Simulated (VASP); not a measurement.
A run of VASP 6.6.1:

File INCAR:

```
ALGO = Fast
EDIFF = 1E-6
ENCUT = 520
GGA = PS
ISIF = 2
ISMEAR = 0
LASPH = T
LCHARG = F
LREAL = F
LWAVE = F
NBANDS = 19
NELM = 100
PREC = Accurate
SIGMA = 0.05
```

Contents of KPOINTS:

```
k-points
0
Gamma
  9 9 6
```

The input POSCAR:

```
ZrSeS
1.0
    4.0395907181      0.0000000000      0.0000000000
   -2.0197953590      3.4983881828      0.0000000000
    0.0000000000      0.0000000000      5.3730057682
Zr Se S
1 1 1
Direct
    0.6666666667      0.3333333333      0.0125095500
    0.3333333333      0.6666666667      0.7533784300
    0.0000000000      0.0000000000      0.2341120300
```

Potentials or basis: VASP PAW PBE potentials, release 64 (Zr_sv, Se, S).

Launch:

```console
$ cat potpaw_PBE.64/Zr_sv/POTCAR potpaw_PBE.64/Se/POTCAR potpaw_PBE.64/S/POTCAR > POTCAR
$ mpirun -np 1 vasp_std > vasp.out
```

Hardware: 1 thread of AMD EPYC 9R14 (Zen 4) (shared host).

Q: How long does it take, and how much memory?

A: It took 72 s on 1 thread of AMD EPYC 9R14 (Zen 4), with other jobs on the host, peak memory 0.22 GiB. Counts: scf iterations 19, k points 62.
